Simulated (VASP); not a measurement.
# CsSnBr3 (Pm-3m) in VASP: single point with PBEsol

Aim: the single point of CsSnBr3 with PBEsol.

All numbers are computed with VASP 6.6.1; they aren't measurements. Logs are shortened: lines on timing, memory, paths and dates and some standing lists are left out, and cuts for length are marked.

## 1. The cell of the first run

Symmetry: Pm-3m, No. 221, cubic system. The conventional cell has a = 5.916 Å, b = 5.916 Å, c = 5.916 Å, α = 90.00°, β = 90.00°, γ = 90.00°. Cs (site symmetry m-3m) has 12 Br at 4.18 Å and 8 Sn at 5.12 Å within 5.5 Å. Within 3.9 Å of Sn (site symmetry m-3m) lie 6 Br at 2.96 Å. Br (site symmetry 4/mmm) has 2 Sn at 2.96 Å within 3.9 Å.

## 2. Single point, PBEsol (41.41 Å³/atom)

Contents of POSCAR:

```
CsSnBr3
1.0
    5.9158434427      0.0000000000      0.0000000000
    0.0000000000      5.9158434427      0.0000000000
    0.0000000000      0.0000000000      5.9158434427
Cs Sn Br
1 1 3
Direct
    0.0000000000      0.0000000000      0.0000000000
    0.5000000000      0.5000000000      0.5000000000
    0.0000000000      0.5000000000      0.5000000000
    0.5000000000      0.5000000000      0.0000000000
    0.5000000000      0.0000000000      0.5000000000
```

Contents of INCAR.step1:

```
SYSTEM = CsSnBr3
PREC = Accurate
ENCUT = 400
EDIFF = 1E-6
ISMEAR = -1
SIGMA = 0.02
LREAL = .FALSE.
LASPH = .TRUE.
NELM = 120
ALGO = Normal
ISIF = 2
LWAVE = .FALSE.
LCHARG = .TRUE.
GGA = PS
NBANDS = 30
GGA_COMPAT = .FALSE.
NEDOS = 2001
LORBIT = 11
```

Contents of KPOINTS.step1:

```
regular mesh
0
G
  4 4 4
  0 0 0
```

Contents of INCAR.step2:

```
SYSTEM = CsSnBr3
PREC = Accurate
ENCUT = 400
EDIFF = 1E-6
ISMEAR = -5
SIGMA = 0.02
LREAL = .FALSE.
LASPH = .TRUE.
NELM = 120
ALGO = Normal
ISIF = 2
LWAVE = .FALSE.
LCHARG = .FALSE.
GGA = PS
LORBIT = 11
NBANDS = 30
NEDOS = 2001
ICHARG = 11
GGA_COMPAT = .FALSE.
```

Contents of KPOINTS.step2:

```
regular mesh
0
G
  6 6 6
  0 0 0
```

Potentials or basis: VASP PAW PBE potentials, release 64 (Cs_sv, Sn_d, Br).

Launch:

```sh
> cat potpaw_PBE.64/Cs_sv/POTCAR potpaw_PBE.64/Sn_d/POTCAR potpaw_PBE.64/Br/POTCAR > POTCAR
> cp INCAR.step1 INCAR
> cp KPOINTS.step1 KPOINTS
> mpirun -np 1 vasp_std > vasp.out
> cp INCAR.step2 INCAR
> cp KPOINTS.step2 KPOINTS
> mpirun -np 1 vasp_std > vasp.out
```

OUTCAR:

```text
SYSTEM = CsSnBr3
   PREC = Accurate
   ENCUT = 400
   EDIFF = 1E-6
   ISMEAR = -5
   LREAL = .FALSE.
   LASPH = .TRUE.
   NELM = 120
   ISIF = 2
   GGA = PS
   LORBIT = 11
   ICHARG = 11

 ion  position               nearest neighbor table
   1  0.000  0.000  0.000-
   2  0.500  0.500  0.500-   3 2.96   4 2.96   5 2.96   4 2.96   5 2.96   3 2.96
   3  0.000  0.500  0.500-   2 2.96   2 2.96
   4  0.500  0.500  0.000-   2 2.96   2 2.96
   5  0.500  0.000  0.500-   2 2.96   2 2.96

  LATTYP: Found a simple cubic cell.
 ALAT       =     5.9158434427

  Lattice vectors:

 A1 = (   5.9158434427,   0.0000000000,   0.0000000000)
 A2 = (   0.0000000000,   5.9158434427,   0.0000000000)
 A3 = (   0.0000000000,   0.0000000000,   5.9158434427)

Analysis of symmetry for initial positions (statically):
=====================================================================
 Subroutine PRICEL returns:
 Original cell was already a primitive cell.

 Routine SETGRP: Setting up the symmetry group for a
 simple cubic supercell.

 Subroutine GETGRP returns: Found 48 space group operations
 (whereof 48 operations were pure point group operations)
 out of a pool of 48 trial point group operations.

The static configuration has the point symmetry O_h .

Analysis of symmetry for dynamics (positions and initial velocities):
=====================================================================
 Subroutine PRICEL returns:
 Original cell was already a primitive cell.

 Routine SETGRP: Setting up the symmetry group for a
 simple cubic supercell.

 Subroutine GETGRP returns: Found 48 space group operations
 (whereof 48 operations were pure point group operations)
 out of a pool of 48 trial point group operations.

The dynamic configuration has the point symmetry O_h .

 Subroutine INISYM returns: Found 48 space group operations
 (whereof 48 operations are pure point group operations),
 and found     1 'primitive' translations

----------------------------------------------------------------------------------------

                                     Primitive cell

  volume of cell :     207.0380

  direct lattice vectors                    reciprocal lattice vectors
     5.915843443  0.000000000  0.000000000     0.169037604  0.000000000  0.000000000
     0.000000000  5.915843443  0.000000000     0.000000000  0.169037604  0.000000000
     0.000000000  0.000000000  5.915843443     0.000000000  0.000000000  0.169037604

  length of vectors
     5.915843443  5.915843443  5.915843443     0.169037604  0.169037604  0.169037604

  position of ions in fractional coordinates (direct lattice)
     0.000000000  0.000000000  0.000000000
     0.500000000  0.500000000  0.500000000
     0.000000000  0.500000000  0.500000000
     0.500000000  0.500000000  0.000000000
     0.500000000  0.000000000  0.500000000

  ion indices of the primitive-cell ions
   primitive index   ion index
                 1           1
                 2           2
                 3           3
                 4           4
                 5           5

----------------------------------------------------------------------------------------

 KPOINTS: regular mesh

Automatic generation of k-mesh.
 Grid dimensions read from file:
 generate k-points for:    6    6    6

 Generating k-lattice:

  Cartesian coordinates                     Fractional coordinates (reciprocal lattice)
     0.028172934  0.000000000  0.000000000     0.166666667  0.000000000  0.000000000
     0.000000000  0.028172934  0.000000000     0.000000000  0.166666667  0.000000000
     0.000000000  0.000000000  0.028172934     0.000000000  0.000000000  0.166666667

  Length of vectors
     0.028172934  0.028172934  0.028172934

  Shift w.r.t. Gamma in fractional coordinates (k-lattice)
     0.000000000  0.000000000  0.000000000

 TETIRR: Found    104 inequivalent tetrahedra from     1296

 Subroutine IBZKPT returns following result:
 ===========================================

 Found     20 irreducible k-points:

 Following reciprocal coordinates:
            Coordinates               Weight
  0.000000  0.000000  0.000000      1.000000
  0.166667  0.000000  0.000000      6.000000
  0.333333  0.000000  0.000000      6.000000
  0.500000  0.000000  0.000000      3.000000
  0.166667  0.166667  0.000000     12.000000
  0.333333  0.166667  0.000000     24.000000
[... 12 lines left out ...]
  0.500000  0.500000  0.333333      6.000000
  0.500000  0.500000  0.500000      1.000000
   k-points           NKPTS =     20   k-points in BZ     NKDIM =     20   number of bands    NBANDS=     30
   number of dos      NEDOS =   2001   number of ions     NIONS =      5
   total plane-waves  NPLWV =  64000
   dimension x,y,z NGX =    40 NGY =   40 NGZ =   40
   dimension x,y,z NGXF=    80 NGYF=   80 NGZF=   80
   ions per type =               1   1   3
   NGX,Y,Z   is equivalent  to a cutoff of  11.24, 11.24, 11.24 a.u.
   NGXF,Y,Z  is equivalent  to a cutoff of  22.48, 22.48, 22.48 a.u.
 SYSTEM =  CsSnBr3
   PREC   = accura    normal or accurate (medium, high low for compatibility)
   ISTART =      0    job   : 0-new  1-cont  2-samecut
   ICHARG =     11    charge: 1-file 2-atom 10-const
   ISPIN  =      1    spin polarized calculation?
   LNONCOLLINEAR =      F non collinear calculations
   LSORBIT =      F    spin-orbit coupling
   LASPH  =      T    aspherical Exc in radial PAW
   ENCUT  =  400.0 eV  29.40 Ry    5.42 a.u.   9.65  9.65  9.65*2*pi/ulx,y,z
   NELM   =    120;   NELMIN=  2; NELMDL=  0     # of ELM steps
   EDIFF  = 0.1E-05   stopping-criterion for ELM
   LREAL  =      F    real-space projection
   EDIFFG = 0.1E-04   stopping-criterion for IOM
   NSW    =      0    number of steps for IOM
   IBRION =     -1    ionic relax: 0-MD 1-quasi-New 2-CG
   NFREE  =      0    steps in history (QN), initial steepest desc. (CG)
   ISIF   =      2    stress and relaxation
   ISYM   =      2    0-nonsym 1-usesym 2-fastsym
   POTIM  = 0.5000    time-step for ionic-motion
   TEBEG  =    0.0;   TEEND  =   0.0 temperature during run
   PSTRESS=    0.0 pullay stress
   NELECT =      44.0000    total number of electrons
   NUPDOWN=      -1.0000    fix difference up-down
   EMIN   =  10.00;   EMAX   =-10.00  energy-range for DOS
   EFERMI =   0.00;   METHOD = LEGACY
   ISMEAR =    -5;   SIGMA  =   0.02  broadening in eV -4-tet -1-fermi 0-gaus
   EFERMI_NEDOS =   21; number of points for ismear=-14 and -15
   IALGO  =     38    algorithm
   IMIX   =      4    mixing-type and parameters
     AMIX     =   0.40;   BMIX     =  1.00
     AMIX_MAG =   1.60;   BMIX_MAG =  1.00
  volume/ion in A,a.u.               =      41.41       279.43
  Fermi-wavevector in a.u.,A,eV,Ry     =   0.976958  1.846182 12.986028  0.954446
  Thomas-Fermi vector in A             =   2.107617
   LORBIT       =     11    0 simple, 1 ext, 2 COOP (PROOUT), +10 PAW based schemes
   GGA     = PS    functional components
   LHFCALC =     F    Hartree Fock is set to
   AEXX    =    0.0000 exact exchange contribution
   IVDW    =     0    specifies the selected vdW correction
   LEPSILON=     F    determine dielectric tensor
   LRPA    =     F    only Hartree local field effects (RPA)
 non-spin polarized calculation
 Fermi weights with tetrahedron method with Bloechl corrections
  energy-cutoff  :      400.00
  volume of cell :      207.04
 maximum number of plane-waves:      3840
 NGX is ok and might be reduce to    40

 number of electron      43.9999986 magnetization

 Free energy of the ion-electron system (eV)
  ---------------------------------------------------
  ext. energy  EPLUGINS =         0.00000000
  ---------------------------------------------------
  free energy    TOTEN  =       -16.73390138 eV

  energy without entropy =      -16.73390138  energy(sigma->0) =      -16.73390138

 E-fermi :   1.5525     XC(G=0):  -7.6666

 val. band max:        1.5535223936   @ k =   0.5000   0.5000   0.5000
 cond. band min:       2.1618064204   @ k =   0.5000   0.5000   0.5000
 fundamental gap:      0.6082840268
 Fermi energy:         1.5525137079

 k-point     1 :       0.0000    0.0000    0.0000
  band No.  band energies     occupation
      1     -20.4431      2.00000
      2     -20.3895      2.00000
      3     -20.3895      2.00000
      4     -20.3645      2.00000
      5     -20.3645      2.00000
      6     -20.3645      2.00000
[... 22 lines left out ...]
     29       6.3743      0.00000
     30       6.3743      0.00000

 k-point     2 :       0.1667    0.0000    0.0000
  band No.  band energies     occupation
      1     -20.4429      2.00000
      2     -20.3895      2.00000
      3     -20.3883      2.00000
      4     -20.3646      2.00000
      5     -20.3646      2.00000
      6     -20.3645      2.00000
[... 22 lines left out ...]
     29       5.8156      0.00000
     30       6.4212      0.00000

 k-point     3 :       0.3333    0.0000    0.0000
  band No.  band energies     occupation
      1     -20.4424      2.00000
      2     -20.3895      2.00000
      3     -20.3859      2.00000
      4     -20.3646      2.00000
      5     -20.3646      2.00000
      6     -20.3645      2.00000
[... 22 lines left out ...]
     29       6.0925      0.00000
     30       6.8309      0.00000

 k-point     4 :       0.5000    0.0000    0.0000
  band No.  band energies     occupation
      1     -20.4422      2.00000
      2     -20.3895      2.00000
      3     -20.3847      2.00000
      4     -20.3647      2.00000
      5     -20.3647      2.00000
      6     -20.3645      2.00000
[... 22 lines left out ...]
     29       6.3919      0.00000
     30       6.8941      0.00000

 k-point     5 :       0.1667    0.1667    0.0000
  band No.  band energies     occupation
      1     -20.4427      2.00000
      2     -20.3889      2.00000
      3     -20.3877      2.00000
      4     -20.3646      2.00000
      5     -20.3646      2.00000
      6     -20.3646      2.00000
[... 22 lines left out ...]
     29       6.0033      0.00000
     30       6.3666      0.00000
[... 394 lines left out ...]
     29       6.5927      0.00000
     30       7.0963      0.00000

 k-point    18 :       0.5000    0.3333    0.3333
  band No.  band energies     occupation
      1     -20.4411      2.00000
      2     -20.3841      2.00000
      3     -20.3829      2.00000
      4     -20.3648      2.00000
      5     -20.3648      2.00000
      6     -20.3647      2.00000
[... 22 lines left out ...]
     29       6.3754      0.00000
     30       6.9744      0.00000

 k-point    19 :       0.5000    0.5000    0.3333
  band No.  band energies     occupation
      1     -20.4409      2.00000
      2     -20.3835      2.00000
      3     -20.3823      2.00000
      4     -20.3648      2.00000
      5     -20.3648      2.00000
      6     -20.3648      2.00000
[... 22 lines left out ...]
     29       6.2166      0.00000
     30       7.1410      0.00000

 k-point    20 :       0.5000    0.5000    0.5000
  band No.  band energies     occupation
      1     -20.4407      2.00000
      2     -20.3823      2.00000
      3     -20.3823      2.00000
      4     -20.3649      2.00000
      5     -20.3649      2.00000
      6     -20.3649      2.00000
[... 22 lines left out ...]
     29       6.0996      0.00000
     30       7.3854      0.00000

------------------------ aborting loop because EDIFF is reached ----------------------------------------

  FORCE on cell =-STRESS in cart. coord.  units (eV):
  Direction    XX          YY          ZZ          XY          YZ          ZX
  --------------------------------------------------------------------------------------
  -------------------------------------------------------------------------------------
  Total       -2.0609487     -2.0609487     -2.0609487      0.0000000      0.0000000      0.0000000
  in kB      -15.9487904    -15.9487904    -15.9487904      0.0000000      0.0000000      0.0000000
  external PRESSURE =     -15.9487904 kB  Pullay stress =       0.0000000 kB

 VOLUME and BASIS-vectors are now :
 -----------------------------------------------------------------------------
  energy-cutoff  :      400.00
  volume of cell :      207.04
      direct lattice vectors                 reciprocal lattice vectors
     5.915843443  0.000000000  0.000000000     0.169037604  0.000000000  0.000000000
     0.000000000  5.915843443  0.000000000     0.000000000  0.169037604  0.000000000
     0.000000000  0.000000000  5.915843443     0.000000000  0.000000000  0.169037604

 POSITION                                       TOTAL-FORCE (eV/Angst)
 -----------------------------------------------------------------------------------
      0.00000      0.00000      0.00000         0.000000      0.000000      0.000000
      2.95792      2.95792      2.95792         0.000000      0.000000      0.000000
      0.00000      2.95792      2.95792         0.000000      0.000000      0.000000
      2.95792      2.95792      0.00000         0.000000      0.000000      0.000000
      2.95792      0.00000      2.95792         0.000000      0.000000      0.000000
 -----------------------------------------------------------------------------------
    total drift:                                0.000000      0.000000     -0.000000

  FREE ENERGIE OF THE ION-ELECTRON SYSTEM (eV)
  ---------------------------------------------------
  free  energy   TOTEN  =       -16.7339013822 eV

  energy  without entropy=      -16.7339013822  energy(sigma->0) =      -16.73390138

 total charge

# of ion       s       p       d       tot
------------------------------------------
    1        1.847   4.701   0.010   6.559
    2        1.422   0.560   9.993  11.974
    3        1.605   3.211   0.009   4.825
    4        1.605   3.211   0.009   4.825
    5        1.605   3.211   0.009   4.825
--------------------------------------------------
tot          8.085  14.894  10.029  33.008
```

It took 91 s on 1 thread of Intel Xeon 6975P-C (Granite Rapids), shared host; peak memory 0.26 GiB.

What came out:

```
Valence electrons inside the program's atomic spheres : Cs 6.56; Sn 11.97; Br 4.83
```

Caveat: the PAW data sets were made with another functional, which shifts forces and pressure a little; spin-orbit coupling is left out, which moves the levels of the heavy elements.
